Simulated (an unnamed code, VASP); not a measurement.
# Cross-check of HoSb between VASP and the unnamed code

Wanted: the spread between two codes on one cell, functional and k mesh. Other levels of theory on this material are compared in a session of their own.

Method: plane waves, with VASP 6.6.1 beside it; band structure at r2SCAN and band structure at PBEsol, spin-orbit coupling, in the unnamed code.

In doubt: a part-filled 4f shell, where there is one, can sit in one of many states, so energies may not be the lowest and differences between runs may mislead; derivatives with an open 4f shell can jump between states, which bears on forces and vibrations.

## 1. The structure

It takes space group Fm-3m (No. 225, cubic). The conventional cell has a = 6.130 Å, b = 6.130 Å, c = 6.130 Å, α = 90.00°, β = 90.00°, γ = 90.00°. Nearest to Ho lie 6 Sb at 3.06 Å. Nearest to Sb lie 6 Ho at 3.06 Å. Farther neighbours are not listed.

Coordinates:

```cif
data_structure
_symmetry_space_group_name_H-M 'P 1'
_symmetry_Int_Tables_number 1
_cell_length_a 4.3346
_cell_length_b 4.3346
_cell_length_c 4.3346
_cell_angle_alpha 60.000
_cell_angle_beta 60.000
_cell_angle_gamma 60.000
_cell_volume 57.59
loop_
_atom_site_label
_atom_site_type_symbol
_atom_site_fract_x
_atom_site_fract_y
_atom_site_fract_z
_atom_site_occupancy
Ho1 Ho 0.00000 0.00000 0.00000 1
Sb2 Sb 0.50000 0.50000 0.50000 1
```

## 2. VASP: band structure, r2SCAN

A single point gives forces, pressure and levels at one fixed geometry, so differences don't come from the geometry; what else differs is listed under the comparison.

Lines of VASP's logs that name or quote its potential files are left out.

The input, INCAR:

```
SYSTEM = HoSb
PREC = Accurate
ENCUT = 450
EDIFF = 1E-06
NELM = 150
ISMEAR = 0
SIGMA = 0.02
LREAL = .FALSE.
ALGO = Normal
METAGGA = R2SCAN
LASPH = .TRUE.
NBANDS = 26
ISPIN = 2
MAGMOM = 4 0
LMAXMIX = 6
AMIX = 0.2
BMIX = 1E-04
AMIX_MAG = 0.8
BMIX_MAG = 1E-04
LORBIT = 11
LWAVE = .FALSE.
LCHARG = .FALSE.
KPAR = 4
```

The input, POSCAR:

```
HoSb
1.0
    0.0000000000      3.0650000000      3.0650000000
    3.0650000000      0.0000000000      3.0650000000
    3.0650000000      3.0650000000      0.0000000000
Ho Sb
1 1
Direct
    0.0000000000      0.0000000000      0.0000000000
    0.5000000000      0.5000000000      0.5000000000
```

The input, KPOINTS:

```
Automatic mesh
0
Gamma
4 4 4
0 0 0
```

The input, KPOINTS_OPT:

```
Line mode
16
Line-mode
Reciprocal
  0.00000000   0.00000000   0.00000000 GAMMA
  0.50000000   0.00000000   0.50000000 X

  0.50000000   0.00000000   0.50000000 X
  0.50000000   0.25000000   0.75000000 W

  0.50000000   0.25000000   0.75000000 W
  0.37500000   0.37500000   0.75000000 K

  0.37500000   0.37500000   0.75000000 K
  0.00000000   0.00000000   0.00000000 GAMMA

  0.00000000   0.00000000   0.00000000 GAMMA
  0.50000000   0.50000000   0.50000000 L

  0.50000000   0.50000000   0.50000000 L
  0.62500000   0.25000000   0.62500000 U

  0.62500000   0.25000000   0.62500000 U
  0.50000000   0.25000000   0.75000000 W

  0.50000000   0.25000000   0.75000000 W
  0.50000000   0.50000000   0.50000000 L

  0.50000000   0.50000000   0.50000000 L
  0.37500000   0.37500000   0.75000000 K

  0.62500000   0.25000000   0.62500000 U
  0.50000000   0.00000000   0.50000000 X
```

PAW data sets: Ho and Sb (PBE family, release 64).

Launch:

```console
> mpirun -np 4 vasp_std
```

Numbers of over 12 decimals in the logs are rounded to 6 here.

The log of the run:

```text
[banner, memory and clock lines left out]
running    4 mpi-ranks, on    1 nodes
 distrk:  each k-point on    1 cores,    4 groups
 distr:  one band on    1 cores,    1 groups

 POSCAR found type information on POSCAR HoSb
 POSCAR found :  2 types and       2 ions
|                                                                             |
|               ----> ADVICE to this user running VASP <----                  |
|                                                                             |
|     You enforced a specific xc type in the INCAR file but a different       |
|     [... a line on the potential file left out ...]
|     I HOPE YOU KNOW WHAT YOU ARE DOING!                                     |
|                                                                             |

 LDA part: xc-table for (None), standard interpolation
 POSCAR, INCAR and KPOINTS ok, starting setup
 FFT: planning ... GRIDC
 FFT: planning ... GRID_SOFT
 FFT: planning ... GRID
 WAVECAR not read
 entering main loop
       N       E                     dE             d eps       ncg     rms          rms(c)
DAV:   1     0.837659832202E+02    0.83766E+02   -0.86773E+03  1196   0.443E+03
DAV:   2    -0.475709839437E+02   -0.13134E+03   -0.11958E+03  1104   0.429E+02
DAV:   3    -0.651892602921E+02   -0.17618E+02   -0.17118E+02  1062   0.948E+01
DAV:   4    -0.682639823523E+02   -0.30747E+01   -0.30382E+01  1614   0.238E+01
DAV:   5    -0.684486648729E+02   -0.18468E+00   -0.18428E+00  1376   0.933E+00    0.613E+01
DAV:   6    -0.736457090156E+02   -0.51970E+01   -0.42507E+01  1000   0.198E+02    0.123E+02
DAV:   7    -0.639870971551E+02    0.96586E+01   -0.94126E+00  1104   0.502E+01    0.689E+01
DAV:   8    -0.645534623695E+02   -0.56637E+00   -0.19600E+01  1352   0.479E+01    0.259E+01
DAV:   9    -0.654729318261E+02   -0.91947E+00   -0.57059E-01  1448   0.151E+01    0.191E+01
DAV:  10    -0.654565809524E+02    0.16351E-01   -0.17294E-01  1340   0.103E+01    0.129E+01
DAV:  11    -0.654436993767E+02    0.12882E-01   -0.13020E-01  1398   0.133E+01    0.114E+01
DAV:  12    -0.655129389708E+02   -0.69240E-01   -0.38401E-01  1160   0.224E+01    0.849E+00
DAV:  13    -0.656074502035E+02   -0.94511E-01   -0.12409E-01  1390   0.484E+00    0.105E+01
DAV:  14    -0.656075197602E+02   -0.69557E-04   -0.19001E-02  1414   0.298E+00    0.464E+00
[...]
DAV:  18    -0.656160063804E+02   -0.26720E-04   -0.93863E-04  1332   0.484E-01    0.390E-01
DAV:  19    -0.656162093730E+02   -0.20299E-03   -0.16332E-04  1544   0.220E-01    0.126E-01
DAV:  20    -0.656162247149E+02   -0.15342E-04   -0.32820E-05  1452   0.705E-02    0.166E-01
DAV:  21    -0.656162566436E+02   -0.31929E-04   -0.43068E-05  1168   0.161E-01    0.223E-01
DAV:  22    -0.656162630865E+02   -0.64428E-05   -0.25223E-05  1318   0.103E-01    0.181E-01
DAV:  23    -0.656162706032E+02   -0.75168E-05   -0.27739E-05  1254   0.120E-01    0.344E-02
DAV:  24    -0.656162720361E+02   -0.14329E-05   -0.26746E-06  1008   0.111E-02    0.218E-02
DAV:  25    -0.656162721150E+02   -0.78879E-07   -0.24807E-07   556   0.548E-03
   1 F= -.65616272E+02 E0= -.65616272E+02  d E =-.366317E-19  mag=     4.0007
 Start KPOINTS_OPT (optional k-point list driver)
k-point batch [1-8\160]
       N       E                     dE             ncg
DAV:   1    -0.257800173890E+03   -0.13756E+04     1200
DAV:   2    -0.132486453017E+04   -0.10671E+04     1088
DAV:   3    -0.146681016229E+04   -0.14195E+03      978
DAV:   4    -0.148696991245E+04   -0.20160E+02     1538
DAV:   5    -0.148885835479E+04   -0.18884E+01     1262
DAV:   6    -0.148902147207E+04   -0.16312E+00     1502
DAV:   7    -0.148902950394E+04   -0.80319E-02     1232
DAV:   8    -0.148902990866E+04   -0.40471E-03     1520
DAV:   9    -0.148902992452E+04   -0.15863E-04     1232
DAV:  10    -0.148902992559E+04   -0.10661E-05      864
DAV:  11    -0.148902992569E+04   -0.10333E-06      712
[...]
k-point batch [153-160\160]
       N       E                     dE             ncg
DAV:   1    -0.326043089679E+03   -0.68855E+04     1204
DAV:   2    -0.136600194486E+04   -0.10400E+04     1112
DAV:   3    -0.150221899417E+04   -0.13622E+03     1040
DAV:   4    -0.152173994274E+04   -0.19521E+02     1612
DAV:   5    -0.152296917824E+04   -0.12292E+01     1198
DAV:   6    -0.152315594481E+04   -0.18677E+00     1592
DAV:   7    -0.152316205542E+04   -0.61106E-02     1110
DAV:   8    -0.152316255309E+04   -0.49768E-03     1576
DAV:   9    -0.152316257145E+04   -0.18359E-04     1184
DAV:  10    -0.152316257331E+04   -0.18614E-05     1144
DAV:  11    -0.152316257343E+04   -0.11480E-06      702
```

Parts of OUTCAR (step 2):

```text
ion  position               nearest neighbor table
   1  0.000  0.000  0.000-   2 3.06   2 3.06   2 3.06   2 3.06   2 3.06   2 3.06
   2  0.500  0.500  0.500-   1 3.06   1 3.06   1 3.06   1 3.06   1 3.06   1 3.06

  LATTYP: Found a face centered cubic cell.
 ALAT       =     6.1300000000

 Subroutine GETGRP returns: Found 48 space group operations
 (whereof 48 operations were pure point group operations)

The static configuration has the point symmetry O_h .

 Found      8 irreducible k-points:

   k-points           NKPTS =      8   k-points in BZ     NKDIM =      8   number of bands    NBANDS=     26

   dimension x,y,z NGX =    30 NGY =   30 NGZ =   30
   dimension x,y,z NGXF=    60 NGYF=   60 NGZF=   60

   ENCUT  =  450.0 eV  33.07 Ry    5.75 a.u.   7.50  7.50  7.50*2*pi/ulx,y,z

   NELECT =      26.0000    total number of electrons

 k-points in reciprocal lattice and weights: Automatic mesh
   0.00000000  0.00000000  0.00000000       0.016
   0.25000000  0.00000000  0.00000000       0.125
   0.50000000  0.00000000  0.00000000       0.062
   0.25000000  0.25000000  0.00000000       0.094
   0.50000000  0.25000000  0.00000000       0.375
  -0.25000000  0.25000000  0.00000000       0.188
   0.50000000  0.50000000  0.00000000       0.047
  -0.25000000  0.50000000  0.25000000       0.094

 average (electrostatic) potential at core
       1 -44.8875       2 -91.5755

 E-fermi :   4.7236

 spin component 1
 k-point     1 :       0.0000    0.0000    0.0000
  band No.  band energies     occupation
    ...
      8      -0.7938      1.00000
      9      -0.7691      1.00000
     10       0.4830      1.00000
     11       0.4831      1.00000
     12       0.4831      1.00000
     13       5.7685      0.00000
     14       5.7686      0.00000
     15       5.7686      0.00000
     16       6.3051      0.00000
     17       6.3051      0.00000
    ...

 k-point     2 :       0.2500    0.0000    0.0000
  band No.  band energies     occupation
    ...
     11       0.4695      1.00000
     12       0.4838      1.00000
     13       2.4511      1.00000
     14       3.7897      1.00000
     15       3.7897      1.00000
     16       7.1601      0.00000
     17       7.1604      0.00000
     18       7.1605      0.00000
     19       9.8467      0.00000
     20       9.8467      0.00000
    ...

 k-point     3 :       0.5000    0.0000    0.0000
  band No.  band energies     occupation
    ...
     11       0.4572      1.00000
     12       0.4573      1.00000
     13       0.4846      1.00000
     14       2.9353      1.00000
     15       2.9353      1.00000
     16       8.4446      0.00000
     17       8.4448      0.00000
     18       8.6239      0.00000
     19       8.8218      0.00000
     20      11.5403      0.00000
    ...

 k-point     4 :       0.2500    0.2500    0.0000
  band No.  band energies     occupation
    ...
     11       0.4675      1.00000
     12       0.4693      1.00000
     13       2.1236      1.00000
     14       4.3694      1.00000
     15       4.3694      1.00000
     16       5.2986      0.00000
     17       7.3252      0.00000
     18       8.8283      0.00000
     19       8.8284      0.00000
     20       8.8512      0.00000
    ...

 k-point     5 :       0.5000    0.2500    0.0000
  band No.  band energies     occupation
    ...
     11       0.4535      1.00000
     12       0.4658      1.00000
     13       1.2965      1.00000
     14       2.6408      1.00000
     15       3.4396      1.00000
     16       6.4114      0.00000
     17       8.6902      0.00000
     18       8.7040      0.00000
     19       9.5407      0.00000
     20      10.1253      0.00000
    ...

 k-point     6 :      -0.2500    0.2500    0.0000
  band No.  band energies     occupation
    ...
     11       0.4654      1.00000
     12       0.4691      1.00000
     13       1.2694      1.00000
     14       2.8159      1.00000
     15       3.1059      1.00000
     16       7.6107      0.00000
     17       8.2738      0.00000
     18       8.4814      0.00000
     19       8.7235      0.00000
     20      10.5913      0.00000
    ...

  Total        0.7847998      0.7847998      0.7847998     -0.0000000      0.0000000      0.0000000
  in kB       21.8347401     21.8347401     21.8347401     -0.0000000      0.0000000      0.0000000
  external PRESSURE =      21.8347401 kB  Pullay stress =       0.0000000 kB

  energy-cutoff  :      450.00
  volume of cell :       57.59
      direct lattice vectors                 reciprocal lattice vectors
     0.000000000  3.065000000  3.065000000    -0.163132137  0.163132137  0.163132137
     3.065000000  0.000000000  3.065000000     0.163132137 -0.163132137  0.163132137
     3.065000000  3.065000000  0.000000000     0.163132137  0.163132137 -0.163132137

 POSITION                                       TOTAL-FORCE (eV/Angst)
 -----------------------------------------------------------------------------------
      0.00000      0.00000      0.00000         0.000000      0.000000     -0.000000
      3.06500      3.06500      3.06500        -0.000000      0.000000      0.000000
 -----------------------------------------------------------------------------------
    total drift:                               -0.000000      0.000000      0.000000

  FREE ENERGIE OF THE ION-ELECTRON SYSTEM (eV)
  ---------------------------------------------------
  free  energy   TOTEN  =       -65.6162721150 eV

  energy  without entropy=      -65.6162721150  energy(sigma->0) =      -65.61627212

 total charge
# of ion       s       p       d       f       tot
--------------------------------------------------
    1        2.060   5.727   0.497  10.061  18.345
    2        1.095   1.512   0.012   0.000   2.619
--------------------------------------------------
tot          3.155   7.239   0.509  10.061  20.964

 magnetization (x)
# of ion       s       p       d       f       tot
--------------------------------------------------
    1        0.002  -0.040   0.057   3.823   3.841
    2       -0.005  -0.008   0.003   0.000  -0.010
--------------------------------------------------
tot         -0.003  -0.048   0.059   3.823   3.831

[... 6 further parts left out ...]
```

At this level the cell is under a pressure of 2.2 GPa, so at these settings it is away from equilibrium.

(Part 1 of 3 ends here.)

[Lines on the potential files, build, host, timing and source positions are cut from VASP's logs without a mark.]

[Logs are printed without paths, hosts, clocks, repeated set-up lines and the standing remarks that a program may print on its own settings, such as how far it seeks lower states.]

[Hosts, paths, dates, database ids (printed as entryN), source tags and the programs' standing remarks are cut or masked in the printed files.]
